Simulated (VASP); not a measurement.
# Nb2AlC (P6_3/mmc) in VASP: further runs

Runs on Nb2AlC. Level: PBEsol. Tasks: relaxation of shape and atoms at fixed volume, single point.

All numbers are computed with VASP 6.6.1; they aren't measurements. Logs are shortened: lines on timing, memory, paths and dates and some standing lists are left out, and cuts for length are marked.

### Step 1. The cell of the first run

The structure is hexagonal, space group P6_3/mmc (No. 194). The conventional cell has a = 3.151 Å, b = 3.151 Å, c = 14.123 Å, α = 90.00°, β = 90.00°, γ = 120.00°. Al (site symmetry -6m2) has 6 Nb at 2.92 Å and 6 Al at 3.15 Å within 3.8 Å. Nb (site symmetry 3m) has 3 C at 2.20 Å and 3 Al at 2.92 Å and 9 Nb at 3.08 to 3.15 Å within 3.2 Å. C (site symmetry -3m) has 6 Nb at 2.20 Å within 2.9 Å.

### Step 2. Relaxation of shape and atoms at fixed volume, PBEsol (15.18 Å³/atom)

Input file INCAR:

```
PREC = Accurate
ENCUT = 600
EDIFF = 1E-6
ISMEAR = 0
SIGMA = 0.1
LREAL = False
LASPH = True
NELM = 80
ALGO = Normal
ISIF = 4
LWAVE = False
LCHARG = False
GGA = PS
IBRION = 2
NSW = 50
EDIFFG = -0.01
```

Input file KPOINTS:

```
Automatic mesh
0
Gamma
  12 12 4
```

Input file POSCAR:

```
Nb2AlC
1.0
    3.1510234634      0.0000000000      0.0000000000
   -1.5755117317      2.7288663672      0.0000000000
    0.0000000000      0.0000000000     14.1228302875
Al Nb C
2 4 2
Direct
    0.3333333333      0.6666666667      0.7500000000
    0.6666666667      0.3333333333      0.2500000000
    0.3333333333      0.6666666667      0.0879978972
    0.6666666667      0.3333333333      0.5879978972
    0.6666666667      0.3333333333      0.9120021028
    0.3333333333      0.6666666667      0.4120021028
    0.0000000000      0.0000000000      0.0000000000
    0.0000000000      0.0000000000      0.5000000000
```

Potentials or basis: VASP PAW PBE potentials, release 64 (Al, Nb_sv, C).

Launch:

```
> cat potpaw_PBE.64/Al/POTCAR potpaw_PBE.64/Nb_sv/POTCAR potpaw_PBE.64/C/POTCAR > POTCAR
> mpirun -np 1 vasp_std > vasp.out
```

OUTCAR:

```text
PREC = Accurate
   ENCUT = 600
   EDIFF = 1E-6
   ISMEAR = 0
   LREAL = False
   LASPH = True
   NELM = 80
   ISIF = 4
   GGA = PS
   IBRION = 2
   NSW = 50
   EDIFFG = -0.01

 ion  position               nearest neighbor table
   1  0.333  0.667  0.750-   4 2.92   5 2.92   4 2.92   5 2.92   4 2.92   5 2.92
   2  0.667  0.333  0.250-   3 2.92   6 2.92   3 2.92   6 2.92   3 2.92   6 2.92
   3  0.333  0.667  0.088-   7 2.20   7 2.20   7 2.20   2 2.92   2 2.92   2 2.92
   4  0.667  0.333  0.588-   8 2.20   8 2.20   8 2.20   1 2.92   1 2.92   1 2.92
   5  0.667  0.333  0.912-   7 2.20   7 2.20   7 2.20   1 2.92   1 2.92   1 2.92
   6  0.333  0.667  0.412-   8 2.20   8 2.20   8 2.20   2 2.92   2 2.92   2 2.92
   7  0.000  0.000  0.000-   3 2.20   5 2.20   3 2.20   5 2.20   5 2.20   3 2.20
   8  0.000  0.000  0.500-   4 2.20   6 2.20   6 2.20   4 2.20   4 2.20   6 2.20

  LATTYP: Found a hexagonal cell.
 ALAT       =     3.1510234634
 C/A-ratio  =     4.4819819502

  Lattice vectors:

 A1 = (   3.1510234634,   0.0000000000,   0.0000000000)
 A2 = (  -1.5755117317,   2.7288663672,   0.0000000000)
 A3 = (   0.0000000000,   0.0000000000,  14.1228302875)

Analysis of symmetry for initial positions (statically):
=====================================================================
 Subroutine PRICEL returns:
 Original cell was already a primitive cell.

 Routine SETGRP: Setting up the symmetry group for a
 hexagonal supercell.

 Subroutine GETGRP returns: Found 24 space group operations
 (whereof 12 operations were pure point group operations)
 out of a pool of 24 trial point group operations.

The static configuration has the point symmetry D_3d.
 The point group associated with its full space group is D_6h.

Analysis of symmetry for dynamics (positions and initial velocities):
=====================================================================
 Subroutine PRICEL returns:
 Original cell was already a primitive cell.

 Routine SETGRP: Setting up the symmetry group for a
 hexagonal supercell.

 Subroutine GETGRP returns: Found 24 space group operations
 (whereof 12 operations were pure point group operations)
 out of a pool of 24 trial point group operations.

The dynamic configuration has the point symmetry D_3d.
 The point group associated with its full space group is D_6h.

 Subroutine INISYM returns: Found 24 space group operations
 (whereof 12 operations are pure point group operations),
 and found     1 'primitive' translations

----------------------------------------------------------------------------------------

                                     Primitive cell

  volume of cell :     121.4383

  direct lattice vectors                    reciprocal lattice vectors
     3.151023463  0.000000000  0.000000000     0.317357205  0.183226268  0.000000000
    -1.575511732  2.728866367  0.000000000     0.000000000  0.366452536  0.000000000
     0.000000000  0.000000000 14.122830287     0.000000000  0.000000000  0.070807337

  length of vectors
     3.151023463  3.151023463 14.122830287     0.366452536  0.366452536  0.070807337

  position of ions in fractional coordinates (direct lattice)
     0.333333333  0.666666667  0.750000000
     0.666666667  0.333333333  0.250000000
     0.333333333  0.666666667  0.087997897
     0.666666667  0.333333333  0.587997897
     0.666666667  0.333333333  0.912002103
     0.333333333  0.666666667  0.412002103
     0.000000000  0.000000000  0.000000000
     0.000000000  0.000000000  0.500000000

  ion indices of the primitive-cell ions
   primitive index   ion index
                 1           1
                 2           2
                 3           3
                 4           4
                 5           5
                 6           6
                 7           7
                 8           8

----------------------------------------------------------------------------------------

 KPOINTS: Automatic mesh

Automatic generation of k-mesh.
 Grid dimensions read from file:
 generate k-points for:   12   12    4

 Generating k-lattice:

  Cartesian coordinates                     Fractional coordinates (reciprocal lattice)
     0.026446434  0.015268856  0.000000000     0.083333333 -0.000000000  0.000000000
     0.000000000  0.030537711  0.000000000     0.000000000  0.083333333  0.000000000
     0.000000000  0.000000000  0.017701834     0.000000000  0.000000000  0.250000000

  Length of vectors
     0.030537711  0.030537711  0.017701834

  Shift w.r.t. Gamma in fractional coordinates (k-lattice)
     0.000000000  0.000000000  0.000000000

 Subroutine IBZKPT returns following result:
 ===========================================

 Found     57 irreducible k-points:

 Following reciprocal coordinates:
            Coordinates               Weight
  0.000000  0.000000  0.000000      1.000000
  0.083333  0.000000  0.000000      6.000000
  0.166667  0.000000  0.000000      6.000000
  0.250000  0.000000  0.000000      6.000000
  0.333333  0.000000  0.000000      6.000000
  0.416667  0.000000  0.000000      6.000000
[... 16 lines left out ...]
  0.250000  0.000000  0.250000     12.000000
  0.333333  0.000000  0.250000     12.000000
 [... further k-points ...]
   k-points           NKPTS =     57   k-points in BZ     NKDIM =     57   number of bands    NBANDS=     39
   number of dos      NEDOS =    301   number of ions     NIONS =      8
   total plane-waves  NPLWV =  94080
   dimension x,y,z NGX =    28 NGY =   28 NGZ =  120
   dimension x,y,z NGXF=    56 NGYF=   56 NGZF=  240
   ions per type =               2   4   2
   NGX,Y,Z   is equivalent  to a cutoff of  14.77, 14.77, 14.13 a.u.
   NGXF,Y,Z  is equivalent  to a cutoff of  29.55, 29.55, 28.25 a.u.
 SYSTEM =  unknown system
   PREC   = accura    normal or accurate (medium, high low for compatibility)
   ISTART =      0    job   : 0-new  1-cont  2-samecut
   ICHARG =      2    charge: 1-file 2-atom 10-const
   ISPIN  =      1    spin polarized calculation?
   LNONCOLLINEAR =      F non collinear calculations
   LSORBIT =      F    spin-orbit coupling
   LASPH  =      T    aspherical Exc in radial PAW
   ENCUT  =  600.0 eV  44.10 Ry    6.64 a.u.   6.29  6.29 28.21*2*pi/ulx,y,z
   NELM   =     80;   NELMIN=  2; NELMDL= -5     # of ELM steps
   EDIFF  = 0.1E-05   stopping-criterion for ELM
   LREAL  =      F    real-space projection
   EDIFFG = -.1E-01   stopping-criterion for IOM
   NSW    =     50    number of steps for IOM
   IBRION =      2    ionic relax: 0-MD 1-quasi-New 2-CG
   NFREE  =      1    steps in history (QN), initial steepest desc. (CG)
   ISIF   =      4    stress and relaxation
   ISYM   =      2    0-nonsym 1-usesym 2-fastsym
   POTIM  = 0.5000    time-step for ionic-motion
   TEBEG  =    0.0;   TEEND  =   0.0 temperature during run
   PSTRESS=    0.0 pullay stress
   NELECT =      66.0000    total number of electrons
   NUPDOWN=      -1.0000    fix difference up-down
   EMIN   =  10.00;   EMAX   =-10.00  energy-range for DOS
   EFERMI =   0.00;   METHOD = LEGACY
   ISMEAR =     0;   SIGMA  =   0.10  broadening in eV -4-tet -1-fermi 0-gaus
   EFERMI_NEDOS =   21; number of points for ismear=-14 and -15
   IALGO  =     38    algorithm
   IMIX   =      4    mixing-type and parameters
     AMIX     =   0.40;   BMIX     =  1.00
     AMIX_MAG =   1.60;   BMIX_MAG =  1.00
  volume/ion in A,a.u.               =      15.18       102.44
  Fermi-wavevector in a.u.,A,eV,Ry     =   1.335993  2.524661 24.284739  1.784878
  Thomas-Fermi vector in A             =   2.464654
   LORBIT       =      0    0 simple, 1 ext, 2 COOP (PROOUT), +10 PAW based schemes
   GGA     = PS    functional components
   LHFCALC =     F    Hartree Fock is set to
   AEXX    =    0.0000 exact exchange contribution
   IVDW    =     0    specifies the selected vdW correction
   LEPSILON=     F    determine dielectric tensor
   LRPA    =     F    only Hartree local field effects (RPA)
 conjugate gradient relaxation of ions
 non-spin polarized calculation
 Gauss-broadening in eV      SIGMA  =   0.10
  energy-cutoff  :      600.00
  volume of cell :      121.44
 maximum number of plane-waves:      4088
 NGX is ok and might be reduce to    28
   NGX = 13   NGY = 13   NGZ = 57

--------------------------------------- Ionic step        1  -------------------------------------------

 number of electron      66.0000002 magnetization

 Free energy of the ion-electron system (eV)
  ---------------------------------------------------
  ext. energy  EPLUGINS =         0.00000000
  ---------------------------------------------------
  free energy    TOTEN  =       -75.76556212 eV

  energy without entropy =      -75.74866553  energy(sigma->0) =      -75.75711382

------------------------ aborting loop because EDIFF is reached ----------------------------------------

  FORCE on cell =-STRESS in cart. coord.  units (eV):
  Direction    XX          YY          ZZ          XY          YZ          ZX
  --------------------------------------------------------------------------------------
  -------------------------------------------------------------------------------------
  Total       -8.0006837     -8.0006837     -8.2161209     -0.0000000      0.0000000      0.0000000
  in kB     -105.5557840   -105.5557840   -108.3981223     -0.0000000      0.0000000      0.0000000
  external PRESSURE =    -106.5032301 kB  Pullay stress =       0.0000000 kB
[... 153 lines left out ...]
  energy  without entropy=      -75.7578790044  energy(sigma->0) =      -75.76701175

--------------------------------------- Ionic step        5  -------------------------------------------

 number of electron      66.0000002 magnetization

 Free energy of the ion-electron system (eV)
  ---------------------------------------------------
  ext. energy  EPLUGINS =         0.00000000
  ---------------------------------------------------
  free energy    TOTEN  =       -75.77619573 eV

  energy without entropy =      -75.75788511  energy(sigma->0) =      -75.76704042

 E-fermi :   9.7378     XC(G=0): -11.8131

 val. band max:        9.7262152068   @ k =   0.3333   0.1667   0.2500
 cond. band min:       9.7382755540   @ k =   0.0833   0.0833   0.2500
 fundamental gap:      0.0120603472
 Fermi energy:         9.7378378862

 k-point     1 :       0.0000    0.0000    0.0000
  band No.  band energies     occupation
      1     -45.3333      2.00000
      2     -45.3332      2.00000
      3     -45.2509      2.00000
      4     -45.2508      2.00000
      5     -21.7841      2.00000
      6     -21.7794      2.00000
[... 997 lines left out ...]
     38      11.9547      0.00000
     39      12.0315      0.00000

 [... further k-points ...]

------------------------ aborting loop because EDIFF is reached ----------------------------------------

  FORCE on cell =-STRESS in cart. coord.  units (eV):
  Direction    XX          YY          ZZ          XY          YZ          ZX
  --------------------------------------------------------------------------------------
  -------------------------------------------------------------------------------------
  Total       -7.3617828     -7.3617828     -7.3134953      0.0000000      0.0000000     -0.0000000
  in kB      -97.1265435    -97.1265435    -96.4894706      0.0000000      0.0000000     -0.0000000
  external PRESSURE =     -96.9141858 kB  Pullay stress =       0.0000000 kB
[... 23 lines left out ...]
  FREE ENERGIE OF THE ION-ELECTRON SYSTEM (eV)
  ---------------------------------------------------
  free  energy   TOTEN  =       -75.7761957312 eV

  energy  without entropy=      -75.7578851056  energy(sigma->0) =      -75.76704042

 reached required accuracy - stopping structural energy minimisation
```

It took 16 min on 1 thread of Intel Xeon Platinum 8488C (Sapphire Rapids), shared host; peak memory 0.49 GiB.

What came out:

| Item | Value |
| --- | --- |
| Free energy | -75.7762 eV |
| Energy gained by relaxing | 1.3 meV/atom |
| Ionic steps | 5 |
| Pressure after relaxing | -9.7 GPa |
| Largest force after relaxing | 0.005 eV/Å |
| Band gap on the k mesh | zero (bands 33 and 34 overlap by 2.24 eV) |

Forces on the atoms (eV/Å):
```
Al   0.000  0.000  0.000
Al   0.000  0.000  0.000
Nb   0.000  0.000  0.005
Nb   0.000  0.000  0.005
Nb   0.000  0.000 -0.005
Nb   0.000  0.000 -0.005
C    0.000  0.000  0.000
C    0.000  0.000  0.000
```

Step by step:
```tsv
step	energy change (eV)	largest force (eV/Å)	pressure (GPa)	volume (Å³)
1	0.0000	0.3414	-10.65	121.44
2	-0.0105	0.0267	-9.64	121.44
3	-0.0106	0.0040	-9.72	121.44
4	-0.0106	0.0028	-9.70	121.44
5	-0.0106	0.0050	-9.69	121.44
```

Final structure:
```cif
data_structure
_symmetry_space_group_name_H-M 'P 1'
_symmetry_Int_Tables_number 1
_cell_length_a 3.1514
_cell_length_b 3.1514
_cell_length_c 14.1193
_cell_angle_alpha 90.000
_cell_angle_beta 90.000
_cell_angle_gamma 120.000
_cell_volume 121.44
loop_
_atom_site_label
_atom_site_type_symbol
_atom_site_fract_x
_atom_site_fract_y
_atom_site_fract_z
_atom_site_occupancy
Al1 Al 0.33333 0.66667 0.75000 1
Al2 Al 0.66667 0.33333 0.25000 1
Nb1 Nb 0.33333 0.66667 0.08689 1
Nb2 Nb 0.66667 0.33333 0.58689 1
Nb3 Nb 0.66667 0.33333 0.91311 1
Nb4 Nb 0.33333 0.66667 0.41311 1
C1 C 0.00000 0.00000 0.00000 1
C2 C 0.00000 0.00000 0.50000 1
```

Caveat: the PAW data sets were made with another functional, which shifts forces and pressure a little.

### Step 3. Single point, PBEsol (12.60 Å³/atom)

This run uses another cell than the first one, of 12.60 Å³/atom.

Input file INCAR:

```
SYSTEM = Nb2AlC
ALGO     = Normal         ! electronic algorithm
EDIFF    = 1E-6           ! SCF threshold, eV
ENCUT    = 520            ! plane-wave cutoff, eV
GGA      = PS             ! functional
ISIF     = 2              ! what is computed and relaxed
ISMEAR   = 0              ! smearing method
LASPH    = .TRUE.         ! aspherical terms in the spheres
LCHARG   = .TRUE.         ! write CHGCAR
LELF     = .TRUE.         ! ELF
LREAL    = .FALSE.        ! projectors in reciprocal space
LVHAR    = .TRUE.       
LWAVE    = .FALSE.        ! write WAVECAR
NBANDS   = 43             ! bands
NELM     = 80             ! most SCF steps
PREC     = Accurate       ! precision mode
SIGMA    = 0.1            ! smearing width, eV
```

Input file KPOINTS:

```
k-points
0
G
  12 12 4
  0 0 0
```

Input file POSCAR:

```
Nb2AlC
1.0
    2.9599623280      0.0000000000      0.0000000000
   -1.4799811640      2.5634025703      0.0000000000
    0.0000000000      0.0000000000     13.2870770616
Al Nb C
2 4 2
Direct
    0.3333333333      0.6666666667      0.7500000000
    0.6666666667      0.3333333333      0.2500000000
    0.3333333333      0.6666666667      0.0926763668
    0.6666666667      0.3333333333      0.5926763668
    0.6666666667      0.3333333333      0.9073236332
    0.3333333333      0.6666666667      0.4073236332
    0.0000000000      0.0000000000      0.0000000000
    0.0000000000      0.0000000000      0.5000000000
```

Potentials or basis: VASP PAW PBE potentials, release 64 (Al, Nb_sv, C).

Launch:

```
> cat potpaw_PBE.64/Al/POTCAR potpaw_PBE.64/Nb_sv/POTCAR potpaw_PBE.64/C/POTCAR > POTCAR
> mpirun -np 1 vasp_std > vasp.out
```

It took 2 min on 1 thread of Intel Xeon 6975P-C (Granite Rapids), shared host; peak memory 0.35 GiB.

Results (log left out):

* Free energy: -74.7999 eV
* Pressure: 31.2 GPa
* Largest force: 0.026 eV/Å
* Band gap on the k mesh: zero (bands 33 and 34 overlap by 2.82 eV)

Forces on the atoms (eV/Å):
```
Al   0.000  0.000  0.000
Al   0.000  0.000  0.000
Nb   0.000  0.000 -0.026
Nb   0.000  0.000 -0.026
Nb   0.000  0.000  0.026
Nb   0.000  0.000  0.026
C    0.000  0.000  0.000
C    0.000  0.000  0.000
```

Stress tensor (GPa, compression positive):
```
31.10  0.00  0.00
 0.00 31.10  0.00
 0.00  0.00 31.28
```

Levels at points of the mesh, in eV from the Fermi level:
```
           k point  band 31  band 32  band 33  band 34  band 35  band 36
(0.00, 0.00, 0.00)    -0.34    -0.34    -0.31    -0.31     1.29     1.29
(0.50, 0.00, 0.00)    -1.28    -1.13     1.36     1.59     1.60     1.80
(0.00, 0.00, 0.50)    -0.32    -0.32    -0.32    -0.32     1.37     1.37
(0.50, 0.00, 0.50)    -1.20    -1.20     1.66     1.66     1.85     1.85
```

Caveat: the cell stands under pressure; the PAW data sets were made with another functional, which shifts forces and pressure a little.

### Step 4. Single point, PBEsol (13.03 Å³/atom)

This run uses another cell than the first one, of 13.03 Å³/atom.

Input file INCAR:

```
SYSTEM = Nb2AlC
PREC = Accurate
ENCUT = 520
EDIFF = 1E-6
ISMEAR = 0
SIGMA = 0.1
LREAL = .False.
LASPH = .True.
NELM = 60
ALGO = Normal
ISIF = 2
LWAVE = .False.
LCHARG = .False.
GGA = PS
NBANDS = 43
```

Input file KPOINTS:

```
regular mesh
0
Gamma
  12 12 4
  0 0 0
```

Input file POSCAR:

```
Nb2AlC
1.0
    2.9937073837      0.0000000000      0.0000000000
   -1.4968536919      2.5926266458      0.0000000000
    0.0000000000      0.0000000000     13.4320359190
Al Nb C
2 4 2
Direct
    0.3333333333      0.6666666667      0.7500000000
    0.6666666667      0.3333333333      0.2500000000
    0.3333333333      0.6666666667      0.0917951921
    0.6666666667      0.3333333333      0.5917951921
    0.6666666667      0.3333333333      0.9082048079
    0.3333333333      0.6666666667      0.4082048079
    0.0000000000      0.0000000000      0.0000000000
    0.0000000000      0.0000000000      0.5000000000
```

Launch:

```
> cat potpaw_PBE.64/Al/POTCAR potpaw_PBE.64/Nb_sv/POTCAR potpaw_PBE.64/C/POTCAR > POTCAR
> mpirun -np 1 vasp_std > vasp.out
```

It took 1.9 min on 1 thread of Intel Xeon 6975P-C (Granite Rapids), shared host; peak memory 0.36 GiB.

Results (log left out):

* Free energy: -75.3635 eV
* Pressure: 21.3 GPa
* Largest force: 0.023 eV/Å
* Band gap on the k mesh: zero (bands 33 and 34 overlap by 2.77 eV)

Forces in eV/Å, atoms in the order of the input:
```
Al   0.000  0.000  0.000
Al   0.000  0.000  0.000
Nb   0.000  0.000 -0.023
Nb   0.000  0.000 -0.023
Nb   0.000  0.000  0.023
Nb   0.000  0.000  0.023
C    0.000  0.000  0.000
C    0.000  0.000  0.000
```

Stress tensor (GPa, compression positive):
```
21.26  0.00  0.00
 0.00 21.26  0.00
 0.00  0.00 21.46
```

Levels at points of the mesh, in eV from the Fermi level:
| k point | band 31 | band 32 | band 33 | band 34 | band 35 | band 36 |
| --- | --- | --- | --- | --- | --- | --- |
| (0.00, 0.00, 0.00) | -0.34 | -0.34 | -0.30 | -0.30 | 1.23 | 1.23 |
| (0.50, 0.00, 0.00) | -1.32 | -1.18 | 1.28 | 1.58 | 1.63 | 1.82 |
| (0.00, 0.00, 0.50) | -0.32 | -0.32 | -0.32 | -0.32 | 1.30 | 1.30 |
| (0.50, 0.00, 0.50) | -1.25 | -1.25 | 1.67 | 1.67 | 1.81 | 1.81 |

Caveat: the cell stands under pressure; the PAW data sets were made with another functional, which shifts forces and pressure a little.

(Part 1 of 2 ends here.)

The gap in the log of VASP goes by the Fermi energy; the results here count the filled bands.